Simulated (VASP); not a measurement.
# Ga2Pt (Fm-3m) in VASP: notebook

Runs on Ga2Pt. Level: PBEsol. Tasks: relaxation of cell and atoms.

All numbers are computed with VASP 6.6.1; they aren't measurements. Logs are shortened: lines on timing, memory, paths and dates and some standing lists are left out, and cuts for length are marked.

### 1 The cell of the first run

It takes space group Fm-3m (No. 225, cubic). Conventional cell: a = 5.694 Å, b = 5.694 Å, c = 5.694 Å, α = 90.00°, β = 90.00°, γ = 90.00°. Within 3.3 Å of Ga (site symmetry -43m) lie 4 Pt at 2.47 Å and 6 Ga at 2.85 Å. Pt (site symmetry m-3m) has 8 Ga at 2.47 Å within 3.3 Å.

### 2 Relaxation of cell and atoms, PBEsol, target pressure 20 GPa, at which the enthalpy is minimised

File INCAR:

```
PREC     = Accurate       # precision mode
ENCUT    = 600            # plane-wave cutoff, eV
EDIFF    = 1E-7           # SCF threshold, eV
ISMEAR   = 0              # smearing method
SIGMA    = 0.1            # smearing width, eV
LREAL    = False          # projectors in reciprocal space
LASPH    = True           # aspherical terms in the spheres
NELM     = 100            # most SCF steps
ALGO     = Normal         # electronic algorithm
ISIF     = 3              # what is computed and relaxed
LWAVE    = False          # write WAVECAR
LCHARG   = False          # write CHGCAR
GGA      = PS             # functional
IBRION   = 2              # ionic algorithm
NSW      = 70             # ionic steps
EDIFFG   = -0.008         # ionic threshold
PSTRESS  = 200.0
```

File KPOINTS:

```
Automatic mesh
0
Gamma
  12 12 12
```

File POSCAR:

```
Ga2Pt
1.0
    0.0000000000      2.8467794121      2.8467794121
    2.8467794121      0.0000000000      2.8467794121
    2.8467794121      2.8467794121      0.0000000000
Ga Pt
2 1
Direct
    0.2500000000      0.2500000000      0.2500000000
    0.7500000000      0.7500000000      0.7500000000
    0.0000000000      0.0000000000      0.0000000000
```

Potentials or basis: VASP PAW PBE potentials, release 64 (Ga_d, Pt).

Launch:

```bash
$ cat potpaw_PBE.64/Ga_d/POTCAR potpaw_PBE.64/Pt/POTCAR > POTCAR
$ mpirun -np 1 vasp_std > vasp.out
```

OUTCAR:

```text
PREC = Accurate
   ENCUT = 600
   EDIFF = 1E-7
   ISMEAR = 0
   LREAL = False
   LASPH = True
   NELM = 100
   ISIF = 3
   GGA = PS
   IBRION = 2
   NSW = 70
   EDIFFG = -0.008
   PSTRESS = 200.0

 ion  position               nearest neighbor table
   1  0.250  0.250  0.250-   3 2.47   3 2.47   3 2.47   3 2.47   2 2.85   2 2.85   2 2.85   2 2.85
                             2 2.85   2 2.85
   2  0.750  0.750  0.750-   3 2.47   3 2.47   3 2.47   3 2.47   1 2.85   1 2.85   1 2.85   1 2.85
                             1 2.85   1 2.85
   3  0.000  0.000  0.000-   2 2.47   2 2.47   2 2.47   1 2.47   2 2.47   1 2.47   1 2.47   1 2.47

  LATTYP: Found a face centered cubic cell.
 ALAT       =     5.6935588242

  Lattice vectors:

 A1 = (   0.0000000000,   2.8467794121,   2.8467794121)
 A2 = (   2.8467794121,   0.0000000000,   2.8467794121)
 A3 = (   2.8467794121,   2.8467794121,   0.0000000000)

Analysis of symmetry for initial positions (statically):
=====================================================================
 Subroutine PRICEL returns:
 Original cell was already a primitive cell.

 Routine SETGRP: Setting up the symmetry group for a
 face centered cubic supercell.

 Subroutine GETGRP returns: Found 48 space group operations
 (whereof 48 operations were pure point group operations)
 out of a pool of 48 trial point group operations.

The static configuration has the point symmetry O_h .

Analysis of symmetry for dynamics (positions and initial velocities):
=====================================================================
 Subroutine PRICEL returns:
 Original cell was already a primitive cell.

 Routine SETGRP: Setting up the symmetry group for a
 face centered cubic supercell.

 Subroutine GETGRP returns: Found 48 space group operations
 (whereof 48 operations were pure point group operations)
 out of a pool of 48 trial point group operations.

The dynamic configuration has the point symmetry O_h .

 Subroutine INISYM returns: Found 48 space group operations
 (whereof 48 operations are pure point group operations),
 and found     1 'primitive' translations

----------------------------------------------------------------------------------------

                                     Primitive cell

  volume of cell :      46.1415

  direct lattice vectors                    reciprocal lattice vectors
     0.000000000  2.846779412  2.846779412    -0.175637072  0.175637072  0.175637072
     2.846779412  0.000000000  2.846779412     0.175637072 -0.175637072  0.175637072
     2.846779412  2.846779412  0.000000000     0.175637072  0.175637072 -0.175637072

  length of vectors
     4.025954054  4.025954054  4.025954054     0.304212332  0.304212332  0.304212332

  position of ions in fractional coordinates (direct lattice)
     0.250000000  0.250000000  0.250000000
     0.750000000  0.750000000  0.750000000
     0.000000000  0.000000000  0.000000000

  ion indices of the primitive-cell ions
   primitive index   ion index
                 1           1
                 2           2
                 3           3

----------------------------------------------------------------------------------------

 KPOINTS: Automatic mesh

Automatic generation of k-mesh.
 Grid dimensions read from file:
 generate k-points for:   12   12   12

 Generating k-lattice:

  Cartesian coordinates                     Fractional coordinates (reciprocal lattice)
    -0.014636423  0.014636423  0.014636423     0.083333333  0.000000000  0.000000000
     0.014636423 -0.014636423  0.014636423     0.000000000  0.083333333  0.000000000
     0.014636423  0.014636423 -0.014636423     0.000000000  0.000000000  0.083333333

  Length of vectors
     0.025351028  0.025351028  0.025351028

  Shift w.r.t. Gamma in fractional coordinates (k-lattice)
     0.000000000  0.000000000  0.000000000

 Subroutine IBZKPT returns following result:
 ===========================================

 Found     72 irreducible k-points:

 Following reciprocal coordinates:
            Coordinates               Weight
  0.000000  0.000000  0.000000      1.000000
  0.083333  0.000000  0.000000      8.000000
  0.166667  0.000000  0.000000      8.000000
  0.250000  0.000000  0.000000      8.000000
  0.333333  0.000000  0.000000      8.000000
  0.416667  0.000000  0.000000      8.000000
[... 16 lines left out ...]
  0.500000  0.166667  0.000000     24.000000
 -0.416667  0.166667  0.000000     24.000000
 [... further k-points ...]
   k-points           NKPTS =     72   k-points in BZ     NKDIM =     72   number of bands    NBANDS=     22
   number of dos      NEDOS =    301   number of ions     NIONS =      3
   total plane-waves  NPLWV =  32768
   dimension x,y,z NGX =    32 NGY =   32 NGZ =   32
   dimension x,y,z NGXF=    64 NGYF=   64 NGZF=   64
   ions per type =               2   1
   NGX,Y,Z   is equivalent  to a cutoff of  13.21, 13.21, 13.21 a.u.
   NGXF,Y,Z  is equivalent  to a cutoff of  26.43, 26.43, 26.43 a.u.
 SYSTEM =  unknown system
   PREC   = accura    normal or accurate (medium, high low for compatibility)
   ISTART =      0    job   : 0-new  1-cont  2-samecut
   ICHARG =      2    charge: 1-file 2-atom 10-const
   ISPIN  =      1    spin polarized calculation?
   LNONCOLLINEAR =      F non collinear calculations
   LSORBIT =      F    spin-orbit coupling
   LASPH  =      T    aspherical Exc in radial PAW
   ENCUT  =  600.0 eV  44.10 Ry    6.64 a.u.   8.04  8.04  8.04*2*pi/ulx,y,z
   NELM   =    100;   NELMIN=  2; NELMDL= -5     # of ELM steps
   EDIFF  = 0.1E-06   stopping-criterion for ELM
   LREAL  =      F    real-space projection
   EDIFFG = -.8E-02   stopping-criterion for IOM
   NSW    =     70    number of steps for IOM
   IBRION =      2    ionic relax: 0-MD 1-quasi-New 2-CG
   NFREE  =      1    steps in history (QN), initial steepest desc. (CG)
   ISIF   =      3    stress and relaxation
   ISYM   =      2    0-nonsym 1-usesym 2-fastsym
   POTIM  = 0.5000    time-step for ionic-motion
   TEBEG  =    0.0;   TEEND  =   0.0 temperature during run
   PSTRESS=  200.0 pullay stress
   NELECT =      36.0000    total number of electrons
   NUPDOWN=      -1.0000    fix difference up-down
   EMIN   =  10.00;   EMAX   =-10.00  energy-range for DOS
   EFERMI =   0.00;   METHOD = LEGACY
   ISMEAR =     0;   SIGMA  =   0.10  broadening in eV -4-tet -1-fermi 0-gaus
   EFERMI_NEDOS =   21; number of points for ismear=-14 and -15
   IALGO  =     38    algorithm
   IMIX   =      4    mixing-type and parameters
     AMIX     =   0.40;   BMIX     =  1.00
     AMIX_MAG =   1.60;   BMIX_MAG =  1.00
  volume/ion in A,a.u.               =      15.38       103.79
  Fermi-wavevector in a.u.,A,eV,Ry     =   1.507111  2.848026 30.904042  2.271383
  Thomas-Fermi vector in A             =   2.617740
   LORBIT       =      0    0 simple, 1 ext, 2 COOP (PROOUT), +10 PAW based schemes
   GGA     = PS    functional components
   LHFCALC =     F    Hartree Fock is set to
   AEXX    =    0.0000 exact exchange contribution
   IVDW    =     0    specifies the selected vdW correction
   LEPSILON=     F    determine dielectric tensor
   LRPA    =     F    only Hartree local field effects (RPA)
 conjugate gradient relaxation of ions
 non-spin polarized calculation
 Gauss-broadening in eV      SIGMA  =   0.10
  energy-cutoff  :      600.00
  volume of cell :       46.14
 maximum number of plane-waves:      1572
   NGX = 17   NGY = 17   NGZ = 17

--------------------------------------- Ionic step        1  -------------------------------------------

 number of electron      36.0000014 magnetization

 Free energy of the ion-electron system (eV)
  ---------------------------------------------------
  ext. energy  EPLUGINS =         0.00000000
  ---------------------------------------------------
  free energy    TOTEN  =       -15.06645853 eV

  energy without entropy =      -15.06269619  energy(sigma->0) =      -15.06457736

------------------------ aborting loop because EDIFF is reached ----------------------------------------

  FORCE on cell =-STRESS in cart. coord.  units (eV):
  Direction    XX          YY          ZZ          XY          YZ          ZX
  --------------------------------------------------------------------------------------
  -------------------------------------------------------------------------------------
  Total        6.0752560      6.0752560      6.0752560      0.0000000     -0.0000000      0.0000000
  in kB      210.9520360    210.9520360    210.9520360      0.0000000     -0.0000000      0.0000000
  external PRESSURE =      10.9520360 kB  Pullay stress =     200.0000000 kB
[... 63 lines left out ...]
  enthalpy is  TOTEN    =        -9.3037548775 eV   P V=        5.8479342086

--------------------------------------- Ionic step        3  -------------------------------------------

 number of electron      36.0000011 magnetization

 Free energy of the ion-electron system (eV)
  ---------------------------------------------------
  ext. energy  EPLUGINS =         0.00000000
  ---------------------------------------------------
  free energy    TOTEN  =       -15.09442704 eV

  energy without entropy =      -15.09062835  energy(sigma->0) =      -15.09252770

 E-fermi :   8.5003     XC(G=0): -12.4085

 val. band max:        8.4657308598   @ k =  -0.4167   0.2500   0.0000
 cond. band min:       8.5232396796   @ k =  -0.4167   0.2500   0.0833
 fundamental gap:      0.0575088198
 Fermi energy:         8.5002673655

 k-point     1 :       0.0000    0.0000    0.0000
  band No.  band energies     occupation
      1      -6.7264      2.00000
      2      -6.7264      2.00000
      3      -6.5759      2.00000
      4      -6.5759      2.00000
      5      -6.5759      2.00000
      6      -6.3494      2.00000
[... 574 lines left out ...]
      6      -6.4324      2.00000
[... 14 lines left out ...]
     21      14.4377      0.00000
     22      15.0516      0.00000

 [... further k-points ...]
[... 5 lines left out ...]
  --------------------------------------------------------------------------------------
  -------------------------------------------------------------------------------------
  Total        5.7865131      5.7865131      5.7865131     -0.0000000     -0.0000000      0.0000000
  in kB      199.9806575    199.9806575    199.9806575     -0.0000000     -0.0000000      0.0000000
  external PRESSURE =      -0.0193425 kB  Pullay stress =     200.0000000 kB
[... 18 lines left out ...]
  FREE ENERGIE OF THE ION-ELECTRON SYSTEM (eV)
  ---------------------------------------------------
  free  energy   TOTEN  =       -15.0944270403 eV

  energy  without entropy=      -15.0906283503  energy(sigma->0) =      -15.09252770

  enthalpy is  TOTEN    =        -9.3073543060 eV   P V=        5.7870727343

 reached required accuracy - stopping structural energy minimisation
```

Run time: 4.2 min. Hardware: 1 thread of Oxide Virtual Turin-like, shared host; peak memory 0.21 GiB.

What came out:

```
Free energy                                            : -15.0944 eV
Relaxed volume                                         : 15.45 Å³/atom
Relaxed cell                                           : a = 4.032 Å, b = 4.032 Å, c = 4.032 Å, α = 60.00°, β = 60.00°, γ = 60.00°
Space group after relaxing (to 0.05 Å)                 : Fm-3m (No. 225)
Energy change on relaxing (the enthalpy is what falls) : -9.3 meV/atom
Ionic steps                                            : 3
Pressure after relaxing                                : 20.0 GPa
Band gap on the k mesh                                 : zero (band 18 reaches 14.10 eV, above the bottom of band 19 at 6.27 eV)
```

Step by step:
```
step  energy change (eV)  largest force (eV/Å)  pressure (GPa)  volume (Å³)
   1              0.0000                0.0000           21.10        46.14
   2             -0.0852                0.0000           17.67        46.85
   3             -0.0280                0.0000           20.00        46.36
```

Final structure:
```cif
data_structure
_symmetry_space_group_name_H-M 'P 1'
_symmetry_Int_Tables_number 1
_cell_length_a 4.0323
_cell_length_b 4.0323
_cell_length_c 4.0323
_cell_angle_alpha 60.000
_cell_angle_beta 60.000
_cell_angle_gamma 60.000
_cell_volume 46.36
loop_
_atom_site_label
_atom_site_type_symbol
_atom_site_fract_x
_atom_site_fract_y
_atom_site_fract_z
_atom_site_occupancy
Ga1 Ga 0.25000 0.25000 0.25000 1
Ga2 Ga 0.75000 0.75000 0.75000 1
Pt1 Pt 0.00000 0.00000 0.00000 1
```

Caveat: the cell is relaxed towards a set pressure, so the enthalpy falls and the energy may rise; the PAW data sets were made with another functional, which shifts forces and pressure a little; spin-orbit coupling is left out, which moves the levels of the heavy elements.

### 3 Relaxation of cell and atoms, PBEsol, target pressure 2 GPa, at which the enthalpy is minimised

This run uses another cell than the first one, of 16.96 Å³/atom, 1.102 times its volume.

File INCAR:

```
SYSTEM = Ga2Pt
  PREC = Accurate
  ENCUT = 600
  EDIFF = 1E-7
  ISMEAR = 0
  SIGMA = 0.1
  LREAL = .FALSE.
  LASPH = .TRUE.
  NELM = 100
  ALGO = Normal
  ISIF = 3
  LWAVE = .FALSE.
  LCHARG = .FALSE.
  GGA = PS
  IBRION = 2
  NSW = 70
  EDIFFG = -0.008
  PSTRESS = 20.0
```

File KPOINTS:

```
regular mesh
0
G
  12 12 12
  0 0 0
```

File POSCAR:

```
Ga2Pt
1.0
    0.0000000000      2.9407864593      2.9407864593
    2.9407864593      0.0000000000      2.9407864593
    2.9407864593      2.9407864593      0.0000000000
Ga Pt
2 1
Direct
    0.2500000000      0.2500000000      0.2500000000
    0.7500000000      0.7500000000      0.7500000000
    0.0000000000      0.0000000000      0.0000000000
```

Potentials or basis: VASP PAW PBE potentials, release 64 (Ga_d, Pt).

Launch:

```bash
$ cat potpaw_PBE.64/Ga_d/POTCAR potpaw_PBE.64/Pt/POTCAR > POTCAR
$ mpirun -np 1 vasp_std > vasp.out
```

It took 5.5 min on 1 thread of Oxide Virtual Turin-like, shared host; peak memory 0.24 GiB.

It converged, with:

```yaml
Free_energy: -15.3982 eV
Relaxed_volume: 17.04 Å³/atom
Relaxed_cell: a = 4.166 Å, b = 4.166 Å, c = 4.166 Å, α = 60.00°, β = 60.00°, γ = 60.00°
Space_group_after_relaxing_to_0.05_Å: Fm-3m (No. 225)
Energy_change_on_relaxing_the_enthalpy_is_what_falls: -1.3 meV/atom
Ionic_steps: 3
Pressure_after_relaxing: 2.0 GPa
Band_gap_on_the_k_mesh: zero (band 18 reaches 12.46 eV, above the bottom of band 19 at 5.34 eV)
```

Step by step:
| step | energy change (eV) | largest force (eV/Å) | pressure (GPa) | volume (Å³) |
| --- | --- | --- | --- | --- |
| 1 | 0.0000 | 0.0000 | 2.75 | 50.87 |
| 2 | -0.0070 | 0.0000 | 1.13 | 51.45 |
| 3 | -0.0039 | 0.0000 | 1.99 | 51.13 |

Final structure:
```cif
data_structure
_symmetry_space_group_name_H-M 'P 1'
_symmetry_Int_Tables_number 1
_cell_length_a 4.1661
_cell_length_b 4.1661
_cell_length_c 4.1661
_cell_angle_alpha 60.000
_cell_angle_beta 60.000
_cell_angle_gamma 60.000
_cell_volume 51.13
loop_
_atom_site_label
_atom_site_type_symbol
_atom_site_fract_x
_atom_site_fract_y
_atom_site_fract_z
_atom_site_occupancy
Ga1 Ga 0.25000 0.25000 0.25000 1
Ga2 Ga 0.75000 0.75000 0.75000 1
Pt1 Pt 0.00000 0.00000 0.00000 1
```

Levels at points of the mesh, in eV from the Fermi level:
| k point | band 14 | band 15 | band 16 | band 17 | band 18 | band 19 | band 20 | band 21 | band 22 |
| --- | --- | --- | --- | --- | --- | --- | --- | --- | --- |
| (0.00, 0.00, 0.00) | -5.13 | -3.37 | -3.37 | 0.16 | 5.22 | 5.22 | 5.22 | 5.25 | 5.25 |
| (0.50, 0.00, 0.00) | -4.65 | -3.46 | -3.27 | -3.27 | 1.25 | 1.25 | 2.98 | 4.17 | 5.44 |
| (0.50, 0.50, 0.00) | -3.59 | -3.59 | -3.18 | -2.91 | -1.91 | -1.91 | 1.97 | 4.19 | 10.56 |

Caveat: the cell is relaxed towards a set pressure, so the enthalpy falls and the energy may rise; the PAW data sets were made with another functional, which shifts forces and pressure a little; spin-orbit coupling is left out, which moves the levels of the heavy elements. Zero-point motion and thermal expansion aren't in these numbers.

### 4 Relaxation of cell and atoms, PBEsol, target pressure -2 GPa, at which the enthalpy is minimised

This run uses another cell than the first one, of 17.62 Å³/atom, 1.146 times its volume.

File INCAR:

```
  PREC = Accurate
  ENCUT = 600
  EDIFF = 1E-7
  ISMEAR = 0
  SIGMA = 0.1
  LREAL = F
  LASPH = T
  NELM = 80
  ALGO = Normal
  ISIF = 3
  LWAVE = F
  LCHARG = F
  GGA = PS
  IBRION = 2
  NSW = 70
  EDIFFG = -0.008
  PSTRESS = -20.0
```

File KPOINTS:

```
Automatic mesh
0
Gamma
  12 12 12
```

File POSCAR:

```
Ga2Pt
1.0
    0.0000000000      2.9787315659      2.9787315659
    2.9787315659      0.0000000000      2.9787315659
    2.9787315659      2.9787315659      0.0000000000
Ga Pt
2 1
Direct
    0.2500000000      0.2500000000      0.2500000000
    0.7500000000      0.7500000000      0.7500000000
    0.0000000000      0.0000000000      0.0000000000
```

Launch:

```bash
$ cat potpaw_PBE.64/Ga_d/POTCAR potpaw_PBE.64/Pt/POTCAR > POTCAR
$ mpirun -np 1 vasp_std > vasp.out
```

Run time: 6.4 min. Hardware: 1 thread of Oxide Virtual Turin-like, shared host; peak memory 0.25 GiB.

Results (log left out):

- Free energy: -15.3982 eV
- Relaxed volume: 17.57 Å³/atom
- Relaxed cell: a = 4.208 Å, b = 4.208 Å, c = 4.208 Å, α = 60.00°, β = 60.00°, γ = 60.00°
- Space group after relaxing (to 0.05 Å): Fm-3m (No. 225)
- Energy change on relaxing (the enthalpy is what falls): -0.7 meV/atom
- Ionic steps: 3
- Pressure after relaxing: -2.0 GPa
- Band gap on the k mesh: zero (band 18 reaches 11.99 eV, above the bottom of band 19 at 5.07 eV)

Step by step:
```csv
step,energy change (eV),largest force (eV/Å),pressure (GPa),volume (Å³)
1,0.0000,0.0000,-2.36,52.86
2,-0.0038,0.0000,-1.66,52.55
3,-0.0021,0.0000,-2.00,52.70
```

Final structure:
```yaml
crystal:
  lattice:
    - [0.00000, 2.97577, 2.97577]
    - [2.97577, 0.00000, 2.97577]
    - [2.97577, 2.97577, 0.00000]
  atoms:
    - { symbol: Ga, position: [0.25000, 0.25000, 0.25000] }
    - { symbol: Ga, position: [0.75000, 0.75000, 0.75000] }
    - { symbol: Pt, position: [0.00000, 0.00000, 0.00000] }
```

Levels at points of the mesh, in eV from the Fermi level:
```
           k point  band 14  band 15  band 16  band 17  band 18  band 19  band 20  band 21  band 22
(0.00, 0.00, 0.00)    -4.94    -3.25    -3.25     0.02     5.12     5.12     5.12     5.12     5.12
(0.50, 0.00, 0.00)    -4.48    -3.36    -3.15    -3.15     1.26     1.26     2.94     3.92     5.32
(0.50, 0.50, 0.00)    -3.47    -3.47    -3.05    -2.83    -1.80    -1.80     1.80     4.14    10.31
```

Caveat: the cell is relaxed towards a set pressure, so the enthalpy falls and the energy may rise; the PAW data sets were made with another functional, which shifts forces and pressure a little; spin-orbit coupling is left out, which moves the levels of the heavy elements.

### 5 The runs side by side

```csv
cell,gap on the mesh (eV),pressure (GPa)
"relaxed to 20 GPa from a = 4.026 Å, angles 60.0°, 3 atoms",none,20.0
"relaxed to 2 GPa from a = 4.159 Å, angles 60.0°, 3 atoms",none,2.0
"relaxed to -2 GPa from a = 4.213 Å, angles 60.0°, 3 atoms",none,-2.0
```

Alike in all rows: task relaxation of cell and atoms; level PBEsol; potentials or basis VASP PAW PBE potentials, release 64 (Ga_d, Pt); no spin polarisation; k mesh 12 × 12 × 12; cutoff (eV) 600; smearing gaussian 0.1 eV.

Caveats: the cell is relaxed towards a set pressure, so the enthalpy falls and the energy may rise; the PAW data sets were made with another functional, which shifts forces and pressure a little; spin-orbit coupling is left out, which moves the levels of the heavy elements.

Total energies depend on the potentials used, so only differences within one code and one set of settings carry meaning.
